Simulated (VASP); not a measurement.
# GdCu (Pm-3m) in VASP: single point with PBEsol

Aim: the single point of GdCu with PBEsol.

Program: VASP 6.6.1. These are calculated values, not measurements. Logs are shortened: lines on timing, memory, paths and dates and some standing lists are left out, and cuts for length are marked.

## 1. The cell of the first run

Symmetry: Pm-3m, No. 221, cubic system. The conventional cell has a = 3.502 Å, b = 3.502 Å, c = 3.502 Å, α = 90.00°, β = 90.00°, γ = 90.00°. Gd (site symmetry m-3m) has 8 Cu at 3.03 Å and 6 Gd at 3.50 Å within 4.0 Å. Within 4.0 Å of Cu (site symmetry m-3m) lie 8 Gd at 3.03 Å and 6 Cu at 3.50 Å.

## 2. Single point, PBEsol, collinear spin, ferromagnetic start

Contents of INCAR:

```
  PREC = Accurate
  ENCUT = 600
  EDIFF = 1E-6
  ISMEAR = -1
  SIGMA = 0.05
  LREAL = F
  LASPH = T
  NELM = 200
  ALGO = Normal
  ISIF = 2
  LWAVE = F
  LCHARG = F
  ISPIN = 2
  MAGMOM = 7 0
  LORBIT = 11
  LMAXMIX = 6
  GGA = PS
  NBANDS = 26
  GGA_COMPAT = F
```

Contents of KPOINTS:

```
regular mesh
0
Gamma
  6 6 6
```

Contents of POSCAR:

```
GdCu
1.0
    3.5020000000      0.0000000000      0.0000000000
    0.0000000000      3.5020000000      0.0000000000
    0.0000000000      0.0000000000      3.5020000000
Gd Cu
1 1
Direct
    0.5000000000      0.5000000000      0.5000000000
    0.0000000000      0.0000000000      0.0000000000
```

Potentials or basis: VASP PAW PBE potentials, release 64 (Gd, Cu).

The run is started by

```bash
$ cat potpaw_PBE.64/Gd/POTCAR potpaw_PBE.64/Cu/POTCAR > POTCAR
$ mpirun -np 1 vasp_std > vasp.out
```

OUTCAR:

```text
PREC = Accurate
   ENCUT = 600
   EDIFF = 1E-6
   ISMEAR = -1
   LREAL = F
   LASPH = T
   NELM = 200
   ISIF = 2
   ISPIN = 2
   LORBIT = 11
   GGA = PS

 ion  position               nearest neighbor table
   1  0.500  0.500  0.500-   2 3.03   2 3.03   2 3.03   2 3.03   2 3.03   2 3.03   2 3.03   2 3.03

   2  0.000  0.000  0.000-   1 3.03   1 3.03   1 3.03   1 3.03   1 3.03   1 3.03   1 3.03   1 3.03

  LATTYP: Found a simple cubic cell.
 ALAT       =     3.5020000000

  Lattice vectors:

 A1 = (   3.5020000000,   0.0000000000,   0.0000000000)
 A2 = (   0.0000000000,   3.5020000000,   0.0000000000)
 A3 = (   0.0000000000,   0.0000000000,   3.5020000000)

Analysis of symmetry for initial positions (statically):
=====================================================================
 Subroutine PRICEL returns:
 Original cell was already a primitive cell.

 Routine SETGRP: Setting up the symmetry group for a
 simple cubic supercell.

 Subroutine GETGRP returns: Found 48 space group operations
 (whereof 48 operations were pure point group operations)
 out of a pool of 48 trial point group operations.

The static configuration has the point symmetry O_h .

Analysis of symmetry for dynamics (positions and initial velocities):
=====================================================================
 Subroutine PRICEL returns:
 Original cell was already a primitive cell.

 Routine SETGRP: Setting up the symmetry group for a
 simple cubic supercell.

 Subroutine GETGRP returns: Found 48 space group operations
 (whereof 48 operations were pure point group operations)
 out of a pool of 48 trial point group operations.

The dynamic configuration has the point symmetry O_h .

Analysis of structural, dynamic, and magnetic symmetry:
=====================================================================
 Subroutine PRICEL returns:
 Original cell was already a primitive cell.

 Routine SETGRP: Setting up the symmetry group for a
 simple cubic supercell.

 Subroutine GETGRP returns: Found 48 space group operations
 (whereof 48 operations were pure point group operations)
 out of a pool of 48 trial point group operations.

The overall configuration has the point symmetry O_h .

 Subroutine INISYM returns: Found 48 space group operations
 (whereof 48 operations are pure point group operations),
 and found     1 'primitive' translations

----------------------------------------------------------------------------------------

                                     Primitive cell

  volume of cell :      42.9485

  direct lattice vectors                    reciprocal lattice vectors
     3.502000000  0.000000000  0.000000000     0.285551114  0.000000000  0.000000000
     0.000000000  3.502000000  0.000000000     0.000000000  0.285551114  0.000000000
     0.000000000  0.000000000  3.502000000     0.000000000  0.000000000  0.285551114

  length of vectors
     3.502000000  3.502000000  3.502000000     0.285551114  0.285551114  0.285551114

  position of ions in fractional coordinates (direct lattice)
     0.500000000  0.500000000  0.500000000
     0.000000000  0.000000000  0.000000000

  ion indices of the primitive-cell ions
   primitive index   ion index
                 1           1
                 2           2

----------------------------------------------------------------------------------------

 KPOINTS: regular mesh

Automatic generation of k-mesh.
 Grid dimensions read from file:
 generate k-points for:    6    6    6

 Generating k-lattice:

  Cartesian coordinates                     Fractional coordinates (reciprocal lattice)
     0.047591852  0.000000000  0.000000000     0.166666667  0.000000000  0.000000000
     0.000000000  0.047591852  0.000000000     0.000000000  0.166666667  0.000000000
     0.000000000  0.000000000  0.047591852     0.000000000  0.000000000  0.166666667

  Length of vectors
     0.047591852  0.047591852  0.047591852

  Shift w.r.t. Gamma in fractional coordinates (k-lattice)
     0.000000000  0.000000000  0.000000000

 Subroutine IBZKPT returns following result:
 ===========================================

 Found     20 irreducible k-points:

 Following reciprocal coordinates:
            Coordinates               Weight
  0.000000  0.000000  0.000000      1.000000
  0.166667  0.000000  0.000000      6.000000
  0.333333  0.000000  0.000000      6.000000
  0.500000  0.000000  0.000000      3.000000
  0.166667  0.166667  0.000000     12.000000
  0.333333  0.166667  0.000000     24.000000
[... 12 lines left out ...]
  0.500000  0.500000  0.333333      6.000000
  0.500000  0.500000  0.500000      1.000000
   k-points           NKPTS =     20   k-points in BZ     NKDIM =     20   number of bands    NBANDS=     26
   number of dos      NEDOS =    301   number of ions     NIONS =      2
   total plane-waves  NPLWV =  21952
   dimension x,y,z NGX =    28 NGY =   28 NGZ =   28
   dimension x,y,z NGXF=    56 NGYF=   56 NGZF=   56
   ions per type =               1   1
   NGX,Y,Z   is equivalent  to a cutoff of  13.29, 13.29, 13.29 a.u.
   NGXF,Y,Z  is equivalent  to a cutoff of  26.58, 26.58, 26.58 a.u.
 SYSTEM =  unknown system
   PREC   = accura    normal or accurate (medium, high low for compatibility)
   ISTART =      0    job   : 0-new  1-cont  2-samecut
   ICHARG =      2    charge: 1-file 2-atom 10-const
   ISPIN  =      2    spin polarized calculation?
   LNONCOLLINEAR =      F non collinear calculations
   LSORBIT =      F    spin-orbit coupling
   LASPH  =      T    aspherical Exc in radial PAW
   ENCUT  =  600.0 eV  44.10 Ry    6.64 a.u.   6.99  6.99  6.99*2*pi/ulx,y,z
   NELM   =    200;   NELMIN=  2; NELMDL= -5     # of ELM steps
   EDIFF  = 0.1E-05   stopping-criterion for ELM
   LREAL  =      F    real-space projection
   EDIFFG = 0.1E-04   stopping-criterion for IOM
   NSW    =      0    number of steps for IOM
   IBRION =     -1    ionic relax: 0-MD 1-quasi-New 2-CG
   NFREE  =      0    steps in history (QN), initial steepest desc. (CG)
   ISIF   =      2    stress and relaxation
   ISYM   =      2    0-nonsym 1-usesym 2-fastsym
   POTIM  = 0.5000    time-step for ionic-motion
   TEBEG  =    0.0;   TEEND  =   0.0 temperature during run
   PSTRESS=    0.0 pullay stress
   NELECT =      29.0000    total number of electrons
   NUPDOWN=      -1.0000    fix difference up-down
   EMIN   =  10.00;   EMAX   =-10.00  energy-range for DOS
   EFERMI =   0.00;   METHOD = LEGACY
   ISMEAR =    -1;   SIGMA  =   0.05  broadening in eV -4-tet -1-fermi 0-gaus
   EFERMI_NEDOS =   21; number of points for ismear=-14 and -15
   IALGO  =     38    algorithm
   IMIX   =      4    mixing-type and parameters
     AMIX     =   0.40;   BMIX     =  1.00
     AMIX_MAG =   1.60;   BMIX_MAG =  1.00
  volume/ion in A,a.u.               =      21.47       144.92
  Fermi-wavevector in a.u.,A,eV,Ry     =   1.436232  2.714085 28.065597  2.062763
  Thomas-Fermi vector in A             =   2.555443
   LORBIT       =     11    0 simple, 1 ext, 2 COOP (PROOUT), +10 PAW based schemes
   GGA     = PS    functional components
   LHFCALC =     F    Hartree Fock is set to
   AEXX    =    0.0000 exact exchange contribution
   IVDW    =     0    specifies the selected vdW correction
   LEPSILON=     F    determine dielectric tensor
   LRPA    =     F    only Hartree local field effects (RPA)
 spin polarized calculation
  energy-cutoff  :      600.00
  volume of cell :       42.95
 maximum number of plane-waves:      1472
 NGX is ok and might be reduce to    28
   NGX = 13   NGY = 13   NGZ = 13

 number of electron      29.0000012 magnetization       7.0269679

 Free energy of the ion-electron system (eV)
  ---------------------------------------------------
  ext. energy  EPLUGINS =         0.00000000
  ---------------------------------------------------
  free energy    TOTEN  =       -16.70422303 eV

  energy without entropy =      -16.69462062  energy(sigma->0) =      -16.69942183

 E-fermi :   4.2587     XC(G=0): -11.1386

 val. band max:        4.2476432242   @ k =   0.5000   0.5000   0.1667
 cond. band min:       4.3151773839   @ k =   0.5000   0.0000   0.0000
 fundamental gap:      0.0675341596
 Fermi energy:         4.2586668157

 spin component 1

 k-point     1 :       0.0000    0.0000    0.0000
  band No.  band energies     occupation
      1     -40.7926      1.00000
      2     -17.9651      1.00000
      3     -17.9651      1.00000
      4     -17.9651      1.00000
      5      -2.1850      1.00000
      6      -0.2523      1.00000
[... 18 lines left out ...]
     25      10.5433      0.00000
     26      15.3881      0.00000
[... 527 lines left out ...]
      3     -18.3430      1.00000
      4     -18.3430      1.00000
      5      -0.3369      1.00000
      6      -0.2663      1.00000
[... 18 lines left out ...]
     25      11.1109      0.00000
     26      15.6705      0.00000
 Fermi energy:         4.2586668157

 spin component 2

 k-point     1 :       0.0000    0.0000    0.0000
  band No.  band energies     occupation
      1     -37.7012      1.00000
      2     -15.7315      1.00000
      3     -15.7315      1.00000
      4     -15.7315      1.00000
      5      -1.9167      1.00000
      6       0.7841      1.00000
[... 18 lines left out ...]
     25      10.9751      0.00000
     26      15.9765      0.00000
[... 528 lines left out ...]
      4     -16.1914      1.00000
      5       1.3145      1.00000
      6       1.3145      1.00000
[... 18 lines left out ...]
     25      12.0710      0.00000
     26      16.4989      0.00000

------------------------ aborting loop because EDIFF is reached ----------------------------------------

  FORCE on cell =-STRESS in cart. coord.  units (eV):
  Direction    XX          YY          ZZ          XY          YZ          ZX
  --------------------------------------------------------------------------------------
  -------------------------------------------------------------------------------------
  Total       -0.7329078     -0.7329078     -0.7329078     -0.0000000      0.0000000      0.0000000
  in kB      -27.3408197    -27.3408197    -27.3408197     -0.0000000      0.0000000      0.0000000
  external PRESSURE =     -27.3408197 kB  Pullay stress =       0.0000000 kB

 VOLUME and BASIS-vectors are now :
 -----------------------------------------------------------------------------
  energy-cutoff  :      600.00
  volume of cell :       42.95
      direct lattice vectors                 reciprocal lattice vectors
     3.502000000  0.000000000  0.000000000     0.285551114  0.000000000  0.000000000
     0.000000000  3.502000000  0.000000000     0.000000000  0.285551114  0.000000000
     0.000000000  0.000000000  3.502000000     0.000000000  0.000000000  0.285551114

 POSITION                                       TOTAL-FORCE (eV/Angst)
 -----------------------------------------------------------------------------------
      1.75100      1.75100      1.75100         0.000000      0.000000      0.000000
      0.00000      0.00000      0.00000         0.000000      0.000000      0.000000
 -----------------------------------------------------------------------------------
    total drift:                                0.000000      0.000000      0.000000

  FREE ENERGIE OF THE ION-ELECTRON SYSTEM (eV)
  ---------------------------------------------------
  free  energy   TOTEN  =       -16.7042230306 eV

  energy  without entropy=      -16.6946206246  energy(sigma->0) =      -16.69942183

 total charge

# of ion       s       p       d       f       tot
--------------------------------------------------
    1        2.065   5.575   0.521   7.020  15.180
    2        0.545   0.272   9.117   0.000   9.934
--------------------------------------------------
tot          2.610   5.847   9.638   7.020  25.114

 magnetization (x)

# of ion       s       p       d       f       tot
--------------------------------------------------
    1        0.004  -0.066   0.073   6.776   6.787
    2       -0.015   0.004  -0.003   0.000  -0.014
--------------------------------------------------
tot         -0.011  -0.062   0.069   6.776   6.772
```

Wall time 82 s (1 thread of Intel Xeon 8481C, shared host); peak memory 0.21 GiB.

Results:

```yaml
Free_energy: -16.7042 eV
Pressure: -2.7 GPa
Band_gap_on_the_k_mesh: zero (filled and empty bands overlap)
Net_moment: 7.03 μB per cell
Site_moments: Gd +6.79; Cu -0.01 μB
Valence_electrons_inside_the_program's_atomic_spheres: Gd 15.18; Cu 9.93
```

Caveat: the PAW data sets were made with another functional, which shifts forces and pressure a little; spin-orbit coupling is left out, which moves the levels of the heavy elements; semilocal functionals describe open f shells poorly, which spoils levels, moments and volumes.

The gap in the log of VASP goes by the Fermi energy; the results here count the filled bands.